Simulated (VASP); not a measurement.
## Vibrations of CdO (Monteponite): a test of the settings

How far do the zone-centre frequencies of CdO (Monteponite) depend on the numerical settings? The starting structure is a measured crystal structure from the Crystallography Open Database.

Program: VASP 6.6.1. Level of theory: Kohn-Sham DFT with plane waves and PAW; LDA. Results are calculated unless marked as measured.

## (1) Starting point

It takes space group Fm-3m (No. 225, cubic). The conventional cell has a = 4.695 Å, b = 4.695 Å, c = 4.695 Å, α = 90.00°, β = 90.00°, γ = 90.00°. Nearest to Cd lie 6 O at 2.35 Å. Nearest to O lie 6 Cd at 2.35 Å. Farther neighbours and most contacts between anions are not listed.

Coordinates:

```cif
data_structure
_symmetry_space_group_name_H-M 'Fm-3m'
_symmetry_Int_Tables_number 225
_cell_length_a 4.6953
_cell_length_b 4.6953
_cell_length_c 4.6953
_cell_angle_alpha 90.000
_cell_angle_beta 90.000
_cell_angle_gamma 90.000
_cell_volume 103.51
loop_
_atom_site_label
_atom_site_type_symbol
_atom_site_symmetry_multiplicity
_atom_site_Wyckoff_symbol
_atom_site_fract_x
_atom_site_fract_y
_atom_site_fract_z
_atom_site_occupancy
Cd1 Cd 4 a 0.00000 0.00000 0.00000 1
O1 O 4 b 0.50000 0.00000 0.00000 1
```

## (2) Reference modes

The cell comes from a relaxation at this level, not shown (25.21 Å³).

INCAR

```
SYSTEM = CdO
PREC = Accurate
ENCUT = 520
EDIFF = 1E-08
NELM = 100
ISMEAR = 0
SIGMA = 0.05
LREAL = .FALSE.
ALGO = Normal
GGA = CA
NBANDS = 15
LORBIT = 11
LWAVE = .FALSE.
LCHARG = .FALSE.
KPAR = 4
IBRION = 8
ISIF = 2
```

POSCAR

```
CdO
1.0
    0.0000000000      2.3272327537      2.3272327537
    2.3272327537      0.0000000000      2.3272327537
    2.3272327537      2.3272327537      0.0000000000
Cd O
1 1
Direct
    0.0000000000      0.0000000000      0.0000000000
    0.5000000000      0.5000000000      0.5000000000
```

KPOINTS

```
Automatic mesh
0
Gamma
12 12 12
0 0 0
```

Potentials, in the order of the species: Cd and O (LDA family, release 64).

The run is started by

```bash
$ mpirun -np 4 vasp_std
```

The log of the run:

```text
[banner, memory and clock lines left out]
running    4 mpi-ranks, on    1 nodes
 distrk:  each k-point on    1 cores,    4 groups
 distr:  one band on    1 cores,    1 groups

 POSCAR found type information on POSCAR CdO
 POSCAR found :  2 types and       2 ions
 LDA part: xc-table for (Slater(with rela. corr.)+CA(PZ))
 , standard interpolation
 POSCAR, INCAR and KPOINTS ok, starting setup
 FFT: planning ... GRIDC
 FFT: planning ... GRID_SOFT
 FFT: planning ... GRID
 WAVECAR not read
 entering main loop
       N       E                     dE             d eps       ncg     rms          rms(c)
DAV:   1     0.118117621345E+03    0.11812E+03   -0.10605E+04  2264   0.125E+03
DAV:   2    -0.740443909444E+01   -0.12552E+03   -0.11558E+03  2377   0.305E+02
DAV:   3    -0.110144889145E+02   -0.36100E+01   -0.36018E+01  2615   0.580E+01
DAV:   4    -0.110237349614E+02   -0.92460E-02   -0.92459E-02  2636   0.285E+00
DAV:   5    -0.110237605965E+02   -0.25635E-04   -0.25635E-04  2685   0.138E-01    0.109E+01
DAV:   6    -0.942152089581E+01    0.16022E+01   -0.46180E+00  2943   0.390E+01    0.977E+00
DAV:   7    -0.937183112574E+01    0.49690E-01   -0.66670E-01  2258   0.843E+00    0.514E+00
DAV:   8    -0.934464633818E+01    0.27185E-01   -0.12257E-01  2230   0.306E+00    0.704E-01
DAV:   9    -0.934035934619E+01    0.42870E-02   -0.86722E-03  2694   0.104E+00    0.124E-01
DAV:  10    -0.934034036509E+01    0.18981E-04   -0.84591E-04  2293   0.297E-01    0.484E-02
DAV:  11    -0.934034244580E+01   -0.20807E-05   -0.53767E-05  2622   0.872E-02    0.196E-02
DAV:  12    -0.934033979858E+01    0.26472E-05   -0.76524E-06  2408   0.346E-02    0.328E-03
DAV:  13    -0.934033980656E+01   -0.79708E-08   -0.48932E-07  2510   0.625E-03    0.128E-03
DAV:  14    -0.934033980434E+01    0.22121E-08   -0.15262E-08  1913   0.166E-03
   1 F= -.93403398E+01 E0= -.93402974E+01  d E =-.848086E-04
 Linear response reoptimize wavefunctions to high precision
DAV:   1    -0.934033980309E+01    0.12521E-08   -0.80221E-10  1598   0.285E-04
DAV:   2    -0.934033980307E+01    0.22737E-10   -0.48227E-11  1388   0.664E-05
 Linear response DOF=           2
 Linear response progress:
  Degree of freedom:   1/  2
       N       E                     dE             d eps       ncg     rms          rms(c)
RMM:   1    -0.428046149731E+00   -0.42805E+00   -0.19184E-01  7439   0.347E+00
RMM:   2    -0.426490757050E+00    0.15554E-02   -0.34713E-03  7418   0.451E-01    0.100E-01
RMM:   3    -0.425923757069E+00    0.56700E-03   -0.11411E-04  8219   0.780E-02    0.506E-02
RMM:   4    -0.425416752106E+00    0.50700E-03   -0.67838E-05  8159   0.601E-02    0.108E-02
RMM:   5    -0.425340739622E+00    0.76012E-04   -0.75642E-07  7571   0.757E-03    0.284E-03
RMM:   6    -0.425349093744E+00   -0.83541E-05   -0.74875E-08  8065   0.204E-03    0.689E-04
RMM:   7    -0.425354211563E+00   -0.51178E-05   -0.27958E-09  8390   0.418E-04    0.109E-04
RMM:   8    -0.425354387475E+00   -0.17591E-06   -0.26930E-09  8375   0.128E-04    0.510E-05
RMM:   9    -0.425354327038E+00    0.60437E-07   -0.21223E-09  8508   0.646E-05    0.248E-05
RMM:  10    -0.425354211778E+00    0.11526E-06   -0.22397E-09  8318   0.638E-05    0.755E-06
RMM:  11    -0.425354223300E+00   -0.11522E-07   -0.13533E-09  8195   0.433E-05    0.964E-07
RMM:  12    -0.425354224276E+00   -0.97633E-09    0.86356E-09  6607   0.371E-05    0.935E-08
 first order change of Fermi-energy  -0.52621E-03
 force on displaced ion       1 direction 1 :  -3.908   0.000   0.000
 Linear response progress:
  Degree of freedom:   2/  2
       N       E                     dE             d eps       ncg     rms          rms(c)
RMM:   1    -0.352751787414E+00   -0.35275E+00    0.33912E-01  9511   0.360E+00
RMM:   2    -0.351050644505E+00    0.17011E-02   -0.20940E-03  7385   0.422E-01    0.943E-02
RMM:   3    -0.351880150837E+00   -0.82951E-03   -0.18865E-04  7258   0.949E-02    0.511E-02
RMM:   4    -0.352944913970E+00   -0.10648E-02   -0.16869E-04  7245   0.891E-02    0.126E-02
RMM:   5    -0.352934933125E+00    0.99808E-05   -0.41014E-06  8050   0.173E-02    0.208E-03
RMM:   6    -0.352935136175E+00   -0.20305E-06   -0.18221E-08  8082   0.119E-03    0.139E-03
RMM:   7    -0.352934086127E+00    0.10500E-05   -0.30996E-09  7818   0.503E-04    0.109E-04
RMM:   8    -0.352933931746E+00    0.15438E-06    0.29141E-09  8127   0.112E-04    0.417E-05
RMM:   9    -0.352933646056E+00    0.28569E-06    0.24980E-09  8065   0.684E-05    0.137E-05
RMM:  10    -0.352933553675E+00    0.92381E-07    0.26163E-09  7638   0.282E-05    0.387E-06
RMM:  11    -0.352933559745E+00   -0.60700E-08    0.26440E-09  6595   0.202E-05    0.535E-07
 first order change of Fermi-energy   0.20357E-02
 force on displaced ion       2 direction 1 :  -3.846   0.000   0.000
 Linear response finished
```

Wall time 28 s (4 MPI ranks of Intel Xeon Platinum 8259CL at 2.50GHz (Skylake/Cascade Lake), shared host); peak memory 1.1 GiB.

The logs omit lines about the potential files and the build; timing stands in the text.

From OUTCAR (step 2):

```text
ion  position               nearest neighbor table
   1  0.000  0.000  0.000-   2 2.33   2 2.33   2 2.33   2 2.33   2 2.33   2 2.33
   2  0.500  0.500  0.500-   1 2.33   1 2.33   1 2.33   1 2.33   1 2.33   1 2.33

  LATTYP: Found a face centered cubic cell.
 ALAT       =     4.6544655074

 Subroutine GETGRP returns: Found 48 space group operations
 (whereof 48 operations were pure point group operations)

The static configuration has the point symmetry O_h .

 Found     72 irreducible k-points:

   k-points           NKPTS =     72   k-points in BZ     NKDIM =     72   number of bands    NBANDS=     15

   dimension x,y,z NGX =    24 NGY =   24 NGZ =   24
   dimension x,y,z NGXF=    48 NGYF=   48 NGZF=   48

   ENCUT  =  520.0 eV  38.22 Ry    6.18 a.u.   6.12  6.12  6.12*2*pi/ulx,y,z

   NELECT =      18.0000    total number of electrons

 k-points in reciprocal lattice and weights: Automatic mesh
   0.00000000  0.00000000  0.00000000       0.001
   0.08333333  0.00000000  0.00000000       0.005
   0.16666667  0.00000000  0.00000000       0.005
   0.25000000  0.00000000  0.00000000       0.005
   0.33333333  0.00000000  0.00000000       0.005
   0.41666667  0.00000000  0.00000000       0.005
   0.50000000  0.00000000  0.00000000       0.002
   0.08333333  0.08333333  0.00000000       0.003
   0.16666667  0.08333333  0.00000000       0.014
[...]
-0.33333333  0.50000000  0.16666667       0.007
  -0.25000000  0.50000000  0.25000000       0.003

 average (electrostatic) potential at core
       1 -38.2299       2 -72.9161

  Total        0.0014975      0.0014975      0.0014975     -0.0000000      0.0000000      0.0000000
  in kB        0.0951764      0.0951764      0.0951764     -0.0000000      0.0000000      0.0000000
  external PRESSURE =       0.0951764 kB  Pullay stress =       0.0000000 kB

  energy-cutoff  :      520.00
  volume of cell :       25.21
      direct lattice vectors                 reciprocal lattice vectors
     0.000000000  2.327232754  2.327232754    -0.214847440  0.214847440  0.214847440
     2.327232754  0.000000000  2.327232754     0.214847440 -0.214847440  0.214847440
     2.327232754  2.327232754  0.000000000     0.214847440  0.214847440 -0.214847440

 POSITION                                       TOTAL-FORCE (eV/Angst)
 -----------------------------------------------------------------------------------
      0.00000      0.00000      0.00000         0.000000     -0.000000      0.000000
      2.32723      2.32723      2.32723        -0.000000      0.000000     -0.000000
 -----------------------------------------------------------------------------------
    total drift:                                0.000000     -0.000000     -0.000000

 Eigenvectors and eigenvalues of the dynamical matrix
 ----------------------------------------------------

   1 f  =    8.200591 THz    51.525831 2PiTHz  273.542263 cm-1    33.914903 meV
             X         Y         Z           dx          dy          dz
      0.000000  0.000000  0.000000     0.000000    0.355451    0.000000
      2.327233  2.327233  2.327233     0.000000   -0.934695    0.000000

   2 f  =    8.200591 THz    51.525831 2PiTHz  273.542263 cm-1    33.914903 meV
             X         Y         Z           dx          dy          dz
      0.000000  0.000000  0.000000    -0.355451    0.000000    0.000000
      2.327233  2.327233  2.327233     0.934695    0.000000    0.000000

   3 f  =    8.200591 THz    51.525831 2PiTHz  273.542263 cm-1    33.914903 meV
             X         Y         Z           dx          dy          dz
      0.000000  0.000000  0.000000     0.000000    0.000000   -0.355451
      2.327233  2.327233  2.327233     0.000000    0.000000    0.934695

   4 f/i=    0.021602 THz     0.135730 2PiTHz    0.720569 cm-1     0.089339 meV
             X         Y         Z           dx          dy          dz
      0.000000  0.000000  0.000000     0.000000   -0.934695    0.000000
      2.327233  2.327233  2.327233     0.000000   -0.355451    0.000000

   5 f/i=    0.021602 THz     0.135730 2PiTHz    0.720569 cm-1     0.089339 meV
             X         Y         Z           dx          dy          dz
      0.000000  0.000000  0.000000     0.934695    0.000000    0.000000
      2.327233  2.327233  2.327233     0.355451    0.000000    0.000000

   6 f/i=    0.021602 THz     0.135730 2PiTHz    0.720569 cm-1     0.089339 meV
             X         Y         Z           dx          dy          dz
      0.000000  0.000000  0.000000     0.000000    0.000000    0.934695
      2.327233  2.327233  2.327233     0.000000    0.000000    0.355451

 ELASTIC MODULI CONTR FROM IONIC RELAXATION (kBar)
 Direction    XX          YY          ZZ          XY          YZ          ZX
 --------------------------------------------------------------------------------
 XX           0.0000      0.0000      0.0000      0.0000      0.0000      0.0000
 YY           0.0000      0.0000      0.0000      0.0000      0.0000      0.0000
 ZZ           0.0000      0.0000      0.0000      0.0000      0.0000      0.0000
 XY           0.0000      0.0000      0.0000      0.0000      0.0000      0.0000
 YZ           0.0000      0.0000      0.0000      0.0000      0.0000      0.0000
 ZX           0.0000      0.0000      0.0000      0.0000      0.0000      0.0000
 --------------------------------------------------------------------------------
```

Energies printed during the response cycles are not total energies of the cell.

Reference: the zone-centre mode is T1u 273.5 cm⁻¹.

## (3) Modes with a 7×7×7 mesh

Against step 2 the input has a 7×7×7 mesh.

INCAR is that of step 2.

POSCAR is that of step 2.

KPOINTS

```
Automatic mesh
0
Gamma
7 7 7
0 0 0
```

The run is started by

```bash
$ mpirun -np 4 vasp_std
```

The log of the run:

```text
[... set-up lines as in an earlier step ...]
 entering main loop
       N       E                     dE             d eps       ncg     rms          rms(c)
DAV:   1     0.111116400792E+03    0.11112E+03   -0.10459E+04   632   0.125E+03
DAV:   2    -0.787924996527E+01   -0.11900E+03   -0.10983E+03   663   0.300E+02
DAV:   3    -0.110168000070E+02   -0.31376E+01   -0.31327E+01   698   0.538E+01
DAV:   4    -0.110236463089E+02   -0.68463E-02   -0.68462E-02   733   0.253E+00
[...]
DAV:  12    -0.934096738022E+01    0.28690E-05   -0.82395E-06   658   0.362E-02    0.322E-03
DAV:  13    -0.934096739373E+01   -0.13514E-07   -0.50127E-07   719   0.622E-03    0.117E-03
DAV:  14    -0.934096738923E+01    0.45000E-08   -0.26585E-08   660   0.181E-03
   1 F= -.93409674E+01 E0= -.93407354E+01  d E =-.464056E-03
 Linear response reoptimize wavefunctions to high precision
DAV:   1    -0.934096738730E+01    0.19329E-08   -0.12351E-09   412   0.315E-04
DAV:   2    -0.934096738739E+01   -0.92541E-10   -0.83509E-11   363   0.853E-05
 Linear response DOF=           2
 Linear response progress:
[...]
RMM:  10    -0.425322424936E+00    0.11345E-06   -0.11040E-09  2065   0.159E-04    0.727E-06
RMM:  11    -0.425322437029E+00   -0.12093E-07   -0.12282E-09  2010   0.141E-04    0.102E-06
RMM:  12    -0.425322438245E+00   -0.12158E-08   -0.60319E-10  1661   0.135E-04    0.106E-07
 first order change of Fermi-energy  -0.52038E-03
 force on displaced ion       1 direction 1 :  -3.928   0.000   0.000
 Linear response progress:
  Degree of freedom:   2/  2
       N       E                     dE             d eps       ncg     rms          rms(c)
RMM:   1    -0.352044842068E+00   -0.35204E+00    0.34574E-01  2296   0.359E+00
RMM:   2    -0.351036644092E+00    0.10082E-02   -0.18826E-03  1823   0.406E-01    0.942E-02
RMM:   3    -0.351864513167E+00   -0.82787E-03   -0.18773E-04  1793   0.946E-02    0.510E-02
RMM:   4    -0.352927403418E+00   -0.10629E-02   -0.16804E-04  1778   0.889E-02    0.126E-02
[...]
RMM:   9    -0.352915940513E+00    0.29118E-06   -0.54869E-08  2005   0.244E-04    0.137E-05
RMM:  10    -0.352915851360E+00    0.89153E-07   -0.55121E-08  1899   0.206E-04    0.390E-06
RMM:  11    -0.352915859039E+00   -0.76791E-08   -0.53233E-08  1672   0.198E-04    0.579E-07
 first order change of Fermi-energy   0.18531E-02
 force on displaced ion       2 direction 1 :  -3.866   0.000   0.000
 Linear response finished
```

Elapsed: 13 s, on 4 MPI ranks; peak memory 0.64 GiB.

Parts of OUTCAR (step 3):

```text
  Total        0.0083400      0.0083400      0.0083400     -0.0000000     -0.0000000      0.0000000
  in kB        0.5300637      0.5300637      0.5300637     -0.0000000     -0.0000000      0.0000000
  external PRESSURE =       0.5300637 kB  Pullay stress =       0.0000000 kB

 POSITION                                       TOTAL-FORCE (eV/Angst)
 -----------------------------------------------------------------------------------
      0.00000      0.00000      0.00000        -0.000000      0.000000      0.000000
      2.32723      2.32723      2.32723         0.000000     -0.000000      0.000000
 -----------------------------------------------------------------------------------
    total drift:                                0.000000     -0.000000     -0.000000

[... 1 part as in an earlier step ...]

[... 1 further part left out ...]
```

With a 7×7×7 mesh the mode is T1u 274.2 cm⁻¹, +0.7 cm⁻¹ from the reference.

## (4) Modes with a cutoff of 400 eV

Against step 2 the input has ENCUT = 400.

Edit INCAR of step 3 so:

```diff
@@ -2,3 +2,3 @@
 PREC = Accurate
-ENCUT = 520
+ENCUT = 400
 EDIFF = 1E-08
```

POSCAR is that of step 3.

KPOINTS

```
Automatic mesh
0
Gamma
12 12 12
0 0 0
```

The run is started by

```bash
$ mpirun -np 4 vasp_std
```

The log of the run:

```text
[... set-up lines as in an earlier step ...]
 entering main loop
       N       E                     dE             d eps       ncg     rms          rms(c)
DAV:   1     0.908329618641E+02    0.90833E+02   -0.91902E+03  2360   0.101E+03
DAV:   2    -0.858421250318E+01   -0.99417E+02   -0.92040E+02  2468   0.268E+02
DAV:   3    -0.110017578087E+02   -0.24175E+01   -0.24141E+01  2545   0.467E+01
DAV:   4    -0.110064533902E+02   -0.46956E-02   -0.46955E-02  2650   0.202E+00
[...]
DAV:  12    -0.935371132053E+01    0.23452E-05   -0.67538E-06  2378   0.324E-02    0.315E-03
DAV:  13    -0.935371132173E+01   -0.11985E-08   -0.46646E-07  2468   0.597E-03    0.126E-03
DAV:  14    -0.935371131935E+01    0.23806E-08   -0.15476E-08  1906   0.167E-03
   1 F= -.93537113E+01 E0= -.93536684E+01  d E =-.858536E-04
 Linear response reoptimize wavefunctions to high precision
DAV:   1    -0.935371131745E+01    0.19008E-08   -0.74377E-10  1549   0.265E-04
DAV:   2    -0.935371131740E+01    0.43201E-10   -0.43316E-11  1353   0.594E-05
 Linear response DOF=           2
 Linear response progress:
[...]
RMM:  10    -0.424868656709E+00    0.10726E-06   -0.11425E-09  8346   0.562E-05    0.750E-06
RMM:  11    -0.424868668300E+00   -0.11591E-07   -0.14372E-09  8207   0.359E-05    0.975E-07
RMM:  12    -0.424868669383E+00   -0.10830E-08    0.18068E-09  6598   0.297E-05    0.968E-08
 first order change of Fermi-energy  -0.52630E-03
 force on displaced ion       1 direction 1 :  -3.847   0.000   0.000
 Linear response progress:
  Degree of freedom:   2/  2
       N       E                     dE             d eps       ncg     rms          rms(c)
RMM:   1    -0.351745796656E+00   -0.35175E+00    0.35460E-01  9472   0.349E+00
RMM:   2    -0.351439045236E+00    0.30675E-03   -0.19295E-03  7364   0.397E-01    0.101E-01
RMM:   3    -0.352288983111E+00   -0.84994E-03   -0.18097E-04  7310   0.933E-02    0.559E-02
RMM:   4    -0.353421028029E+00   -0.11320E-02   -0.16865E-04  7247   0.886E-02    0.123E-02
[...]
RMM:   9    -0.353419043511E+00    0.41210E-06   -0.10305E-09  7992   0.614E-05    0.847E-06
RMM:  10    -0.353418997759E+00    0.45752E-07   -0.97862E-10  7737   0.290E-05    0.453E-06
RMM:  11    -0.353418997390E+00    0.36919E-09   -0.95878E-10  6459   0.234E-05    0.766E-07
 first order change of Fermi-energy   0.20238E-02
 force on displaced ion       2 direction 1 :  -3.785   0.000   0.000
 Linear response finished
```

It took 29 s on 4 MPI ranks; peak memory 0.87 GiB.

OUTCAR, selected parts (step 4):

```text
  Total       -0.7429386     -0.7429386     -0.7429386     -0.0000000     -0.0000000     -0.0000000
  in kB      -47.2187054    -47.2187054    -47.2187054     -0.0000000     -0.0000000     -0.0000000
  external PRESSURE =     -47.2187054 kB  Pullay stress =       0.0000000 kB

 POSITION                                       TOTAL-FORCE (eV/Angst)
 -----------------------------------------------------------------------------------
      0.00000      0.00000      0.00000        -0.000000      0.000000      0.000000
      2.32723      2.32723      2.32723         0.000000     -0.000000     -0.000000
 -----------------------------------------------------------------------------------
    total drift:                                0.000000     -0.000000     -0.000000

[... 1 part as in an earlier step ...]

[... 1 further part left out ...]
```

With a cutoff of 400 eV the mode is T1u 271.4 cm⁻¹, -2.1 cm⁻¹ from the reference.

(Continued in part 2 of 2.)

[Lines on the potential files, build, host, timing and source positions are cut from VASP's logs without a mark.]

[Logs are printed without paths, hosts, clocks, repeated set-up lines and the standing remarks that a program may print on its own settings, such as how far it seeks lower states.]

[Hosts, paths, dates, database ids (printed as entryN), source tags and the programs' standing remarks are cut or masked in the printed files.]
